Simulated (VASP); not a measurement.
# HfSiO4 (Hafnon) under several levels and settings, part 2 of 4

How do the results for HfSiO4 (Hafnon) move with the method? The start is a cell from a database of measured crystal structures.

VASP 6.6.1, plane waves and PAW; the level of theory is named at each step.

So far, pressure (GPa): step 2 (reference run) 5.79.

## 3. A single point (PBE + TS, atoms displaced, through ASE)

This step: PBE with TS, spin-polarised from a ferromagnetic start; plane waves and PAW (Hf_sv, Si, O) (VASP 6.6.1).

A single point gives energy, forces and stress at these settings. A dispersion term adds the long-range attraction that semilocal functionals lack. The Tkatchenko-Scheffler scheme scales free-atom polarisabilities by Hirshfeld volumes.

Contents of run.py:

```python
import numpy as np
from ase.calculators.vasp import Vasp
from ase.io import read
from ase.dft.bandgap import bandgap

atoms = read('structure.vasp')

calc = Vasp(
    xc='pbe',
    pp='PBE',
    prec='Accurate',
    encut=520,
    ediff=1e-06,
    nelm=100,
    ismear=0,
    sigma=0.05,
    lreal=False,
    algo='Normal',
    ivdw=20,
    nbands=58,
    ispin=2,
    lmaxmix=4,
    lorbit=11,
    lwave=False,
    lcharg=False,
    kpar=4,
    isif=2,
    pp_version='64',
    setups={'Hf': '_sv', 'Si': '', 'O': ''},
    kpts=(5, 5, 5),
    gamma=True,
    txt='vasp.out',
    magmom=[0.5, 0.5, 0.0, 0.0, 0.0, 0.0, 0.0, 0.0, 0.0, 0.0, 0.0, 0.0],
)
atoms.calc = calc

print("energy (eV):", round(atoms.get_potential_energy(), 6))
print("Fermi level (eV):", round(calc.get_fermi_level(), 4))
print("forces (eV/A):")
print(np.round(atoms.get_forces(), 4))
print("stress (GPa, Voigt, tension positive):", np.round(atoms.get_stress() * 160.21766, 3))
print("magnetic moment (muB):", round(atoms.get_magnetic_moment(), 3))
gap, p1, p2 = bandgap(calc, direct=False)
print("gap on the mesh (eV):", round(gap, 4))
```

Contents of structure.vasp:

```
HfSiO4
1.0
   -3.2862500000      3.2862500000      2.9816000000
    3.2862500000     -3.2862500000      2.9816000000
    3.2862500000      3.2862500000     -2.9816000000
Hf Si O
2 2 8
Direct
   -0.0026460000     -0.0037040000     -0.0004430000
    0.7501610000      0.2499680000      0.4976590000
    0.5059970000      0.4999790000      0.0040180000
    0.2494700000      0.7517810000      0.5017350000
    0.6860480000      0.4999560000      0.8172280000
    0.2485510000      0.9325080000      0.3145800000
    0.6830740000      0.8675470000      0.1862440000
    0.6093540000      0.9262710000      0.6804650000
    0.0693810000      0.3843850000      0.3184250000
    0.5039940000      0.3231520000      0.1853870000
    0.0716730000      0.7542340000      0.6867040000
    0.1395920000      0.3232410000      0.8203830000
```

Potentials, in the order of the species: Hf_sv, Si and O (PBE family, release 64).

Started as:

```
> export ASE_VASP_COMMAND="mpirun -np 4 vasp_std"
> python run.py
```

Numbers of over 12 decimals in the logs are rounded to 6 here.

The log of the run:

```text
energy (eV): -116.719732
Fermi level (eV): 4.2094
forces (eV/A):
[[ 0.239  -0.2502  0.4357]
 [ 0.0445  0.4011  0.0303]
 [ 0.2521 -1.2005  0.4595]
 [-0.5516 -0.4598 -0.145 ]
 [-0.1762  0.0542 -0.0802]
 [ 0.0792 -0.1889 -0.045 ]
 [-0.0823  0.0702  0.0453]
 [ 0.0717  1.0793  0.89  ]
 [-0.2341 -0.164  -0.092 ]
 [-0.0954  1.3489 -0.7966]
 [ 0.5713 -0.1595 -0.3368]
 [-0.1181 -0.5307 -0.3652]]
stress (GPa, Voigt, tension positive): [-2.879 -4.448 -3.772  0.231  0.526 -0.025]
magnetic moment (muB): 0.0
gap on the mesh (eV): 5.3728
```

Run time: 6 min. Hardware: 4 MPI ranks of AMD EPYC 7R43, shared host; peak memory 2.8 GiB; 24 min of CPU time.

ASE turned this into the INCAR:

```
ENCUT = 520.000000
SIGMA = 0.050000
EDIFF = 1.00e-06
ALGO = Normal
GGA = PE
PREC = Accurate
ISIF = 2
ISMEAR = 0
ISPIN = 2
KPAR = 4
LMAXMIX = 4
LORBIT = 11
NBANDS = 58
NELM = 100
IVDW = 20
MAGMOM = 2*0.5000 10*0.0000
LCHARG = .FALSE.
LWAVE = .FALSE.
LREAL = .FALSE.
```

The KPOINTS that ASE wrote:

```
KPOINTS created by Atomic Simulation Environment
0
Gamma
5 5 5
0 0 0
```

VASP's own log, vasp.out:

```text
[banner, memory and clock lines left out]
running    4 mpi-ranks, on    1 nodes
 distrk:  each k-point on    1 cores,    4 groups
 distr:  one band on    1 cores,    1 groups

 POSCAR found type information on POSCAR HfSiO
 POSCAR found :  3 types and      12 ions
 LDA part: xc-table for (Slater+PW92), standard interpolation
 POSCAR, INCAR and KPOINTS ok, starting setup
 FFT: planning ... GRIDC
 FFT: planning ... GRID_SOFT
 FFT: planning ... GRID
 WAVECAR not read
 entering main loop
       N       E                     dE             d eps       ncg     rms          rms(c)
DAV:   1     0.544562926989E+03    0.54456E+03   -0.44775E+04 14624   0.134E+03
DAV:   2    -0.103778803836E+03   -0.64834E+03   -0.62499E+03 17514   0.375E+02
DAV:   3    -0.133852041953E+03   -0.30073E+02   -0.29872E+02 18368   0.780E+01
DAV:   4    -0.134151100118E+03   -0.29906E+00   -0.29819E+00 18160   0.897E+00
DAV:   5    -0.134155537909E+03   -0.44378E-02   -0.44341E-02 17984   0.101E+00    0.286E+01
DAV:   6    -0.114352829712E+03    0.19803E+02   -0.58537E+01 16488   0.368E+01    0.114E+01
DAV:   7    -0.114151774104E+03    0.20106E+00   -0.30961E+00 18096   0.786E+00    0.534E+00
DAV:   8    -0.114051417828E+03    0.10036E+00   -0.35140E-01 17042   0.308E+00    0.171E+00
DAV:   9    -0.114052758276E+03   -0.13404E-02   -0.37232E-02 17488   0.102E+00    0.593E-01
DAV:  10    -0.114052503172E+03    0.25510E-03   -0.69280E-03 17072   0.395E-01    0.196E-01
DAV:  11    -0.114052352809E+03    0.15036E-03   -0.15650E-03 17664   0.221E-01    0.923E-02
DAV:  12    -0.114052321393E+03    0.31416E-04   -0.22250E-04 16454   0.786E-02    0.645E-02
DAV:  13    -0.114052358812E+03   -0.37419E-04   -0.84663E-05 16190   0.449E-02    0.225E-02
DAV:  14    -0.114052364322E+03   -0.55107E-05   -0.17624E-05 17420   0.236E-02    0.630E-03
DAV:  15    -0.114052365601E+03   -0.12792E-05   -0.28276E-06 13748   0.880E-03    0.428E-03
DAV:  16    -0.114052365523E+03    0.78256E-07   -0.36919E-07 10528   0.374E-03
 augmentation electrons   80.049302
 total        electrons   80.049302
 augmentation electrons -1.777158101649609E-008
 total        electrons -1.777158101649609E-008
 augmentation electrons   165.314867697994
 total        electrons   165.314867697994
 augmentation electrons   159.804901417194
 total        electrons   159.804901417194
 augmentation electrons   5.847532
 soft         electrons   74.201770
 total        electrons   80.049302
 augmentation electrons -1.442535863030439E-006
 soft         electrons  1.424764334956308E-006
 total        electrons -1.777152807413118E-008
 translations:           2           2           2
   1 F= -.11671973E+03 E0= -.11671973E+03  d E =-.108889E-10  mag=     0.0000
```

OUTCAR, selected parts (step 3):

```text
 Subroutine GETGRP returns: Found  1 space group operations
 (whereof  1 operations were pure point group operations)

The static configuration has the point symmetry C_1 .

 Found     63 irreducible k-points:

   k-points           NKPTS =     63   k-points in BZ     NKDIM =     63   number of bands    NBANDS=     58

   NELECT =      80.0000    total number of electrons

 E-fermi :   4.2094

 spin component 1
 k-point     1 :       0.0000    0.0000    0.0000
  band No.  band energies     occupation
    ...
     36       3.3034      1.00000
     37       3.3822      1.00000
     38       3.4627      1.00000
     39       3.4800      1.00000
     40       4.0041      1.00000
     41       9.7732      0.00000
     42      10.0646      0.00000
     43      10.1934      0.00000
     44      10.2324      0.00000
     45      10.2960      0.00000
    ...

 k-point     2 :       0.2000   -0.0000    0.0000
  band No.  band energies     occupation
    ...
     36       3.0961      1.00000
     37       3.3169      1.00000
     38       3.4807      1.00000
     39       3.5922      1.00000
     40       3.9284      1.00000
     41       9.7085      0.00000
     42       9.9720      0.00000
     43      10.1681      0.00000
     44      10.4674      0.00000
     45      10.8408      0.00000
    ...

 k-point     3 :       0.2000   -0.0000   -0.2000
  band No.  band energies     occupation
    ...
     36       3.1334      1.00000
     37       3.3399      1.00000
     38       3.4059      1.00000
     39       3.6201      1.00000
     40       3.9324      1.00000
     41       9.6983      0.00000
     42       9.9571      0.00000
     43      10.2762      0.00000
     44      10.4004      0.00000
     45      10.8230      0.00000
    ...

 k-point     4 :      -0.0000    0.2000   -0.2000
  band No.  band energies     occupation
    ...
     36       3.1172      1.00000
     37       3.3666      1.00000
     38       3.4602      1.00000
     39       3.5474      1.00000
     40       3.9238      1.00000
     41       9.7076      0.00000
     42       9.9750      0.00000
     43      10.1799      0.00000
     44      10.4663      0.00000
     45      10.8172      0.00000
    ...

  Hirshfeld charges:
            ion         q(e)
   ------------------------------
      1     Hf       0.93793299
      2     Hf       0.93809304
      3     Si       0.45108989
      4     Si       0.45001191
      5     O       -0.34549598
      6     O       -0.34651494
      7     O       -0.34650531
      8     O       -0.34834199
      9     O       -0.34819482
     10     O       -0.34553125
     11     O       -0.34569992
     12     O       -0.35084362

  Number of pair interactions contributing to vdW energy:  317370

  Edisp (eV):   -2.66737

  Total       2.31459     3.57537     3.03202     0.02017    -0.18598    -0.42295
  in kB      28.79219    44.47552    37.71658     0.25092    -2.31348    -5.26121
  external pressure =       36.99 kB  Pullay stress =        0.00 kB

 POSITION                                       TOTAL-FORCE (eV/Angst)
 -----------------------------------------------------------------------------------
      3.28132      3.28827      2.96399         0.239041     -0.250202      0.435729
     -0.00833      3.27919      1.49816         0.044465      0.401064      0.030348
     -0.00657      0.03298      2.98744         0.252059     -1.200511      0.459523
      3.29955     -0.00189      1.48936        -0.551625     -0.459786     -0.145010
      2.07407      3.29716      1.09954        -0.176221      0.054188     -0.080229
      3.28144     -1.21387      2.58349         0.079171     -0.188930     -0.044962
      1.21827      0.00582      4.06803        -0.082314      0.070191      0.045292
      3.27765      1.19471      2.54975         0.071655      1.079283      0.889958
      2.08161      0.01124      0.40353        -0.234073     -0.163973     -0.091985
      0.01494      1.20352      1.91347        -0.095355      1.348910     -0.796584
      4.49975      0.01361      0.41505         0.571317     -0.159502     -0.336831
      3.29950      2.09247     -1.06607        -0.118120     -0.530732     -0.365248
 -----------------------------------------------------------------------------------
    total drift:                                0.000324      0.000019      0.000057

  FREE ENERGIE OF THE ION-ELECTRON SYSTEM (eV)
  ---------------------------------------------------
  free  energy   TOTEN  =      -116.7197316528 eV

  energy  without entropy=     -116.7197316528  energy(sigma->0) =     -116.71973165

 total charge
# of ion       s       p       d       tot
------------------------------------------
    1        2.074   6.028   1.098   9.200
    2        2.074   6.027   1.098   9.200
    3        0.673   1.034   0.000   1.707
    4        0.673   1.036   0.000   1.709
    5        1.557   3.624   0.000   5.181
    6        1.557   3.621   0.000   5.178
    7        1.557   3.622   0.000   5.180
    8        1.558   3.632   0.000   5.190
    9        1.556   3.619   0.000   5.175
   10        1.559   3.641   0.000   5.200
   11        1.558   3.630   0.000   5.188
   12        1.555   3.613   0.000   5.169
--------------------------------------------------
tot         17.953  43.128   2.196  63.277

 magnetization (x)
# of ion       s       p       d       tot
------------------------------------------
    1       -0.000  -0.000  -0.000  -0.000
    2       -0.000  -0.000  -0.000  -0.000
    3       -0.000  -0.000   0.000  -0.000
    4       -0.000  -0.000   0.000  -0.000
    5        0.000  -0.000   0.000   0.000
    6        0.000  -0.000   0.000   0.000
    7        0.000   0.000   0.000   0.000
    8        0.000   0.000   0.000   0.000
    9        0.000   0.000   0.000   0.000
   10        0.000  -0.000   0.000   0.000
   11        0.000  -0.000   0.000   0.000
   12        0.000   0.000   0.000   0.000
--------------------------------------------------
tot          0.000  -0.000  -0.000  -0.000

[... 4 parts as in an earlier step ...]

[... 10 further parts left out ...]
```

This step gave:

* SCF cycles: 16
* electrons: 80
* bands: 58
* irreducible k-points: 63
* symmetry operations: 1
* free energy (TOTEN): -116.7197 eV
* Fermi energy: 4.209 eV
* pressure: 3.699 GPa
* conduction bottom at k: 0.2, 0.2, 0.4
* least direct gap at k: -0.2, -0.4, -0.2
* gap on the k-mesh: 5.373 eV
* least direct gap on the k-mesh: 5.755 eV

The spin moment in the PAW sphere vanishes on all atoms.

Force by atom:

```csv
atom,x (eV/Å),y (eV/Å),z (eV/Å),size
Hf1,0.24,-0.25,0.44,0.56
Hf2,0.04,0.40,0.03,0.40
Si3,0.25,-1.20,0.46,1.31
Si4,-0.55,-0.46,-0.15,0.73
O5,-0.18,0.05,-0.08,0.20
O6,0.08,-0.19,-0.04,0.21
O7,-0.08,0.07,0.05,0.12
O8,0.07,1.08,0.89,1.40
O9,-0.23,-0.16,-0.09,0.30
O10,-0.10,1.35,-0.80,1.57
O11,0.57,-0.16,-0.34,0.68
O12,-0.12,-0.53,-0.37,0.66
```

The pressure is 3.70 GPa and the largest force 1.569 eV/Å, so the cell is not at a minimum at these settings.

(Continued in part 3 of 4.)

[Lines on the potential files, build, host, timing and source positions are cut from VASP's logs without a mark.]

[Logs are printed without paths, hosts, clocks, repeated set-up lines and the standing remarks that a program may print on its own settings, such as how far it seeks lower states.]

[Hosts, paths, dates, database ids (printed as entryN), source tags and the programs' standing remarks are cut or masked in the printed files.]

[A measured line is paired with the nearest computed mode of its activity, which favours agreement.]

[In band tables of VASP the shares of atoms and orbitals are scaled to a sum of 1 inside the atoms' spheres.]
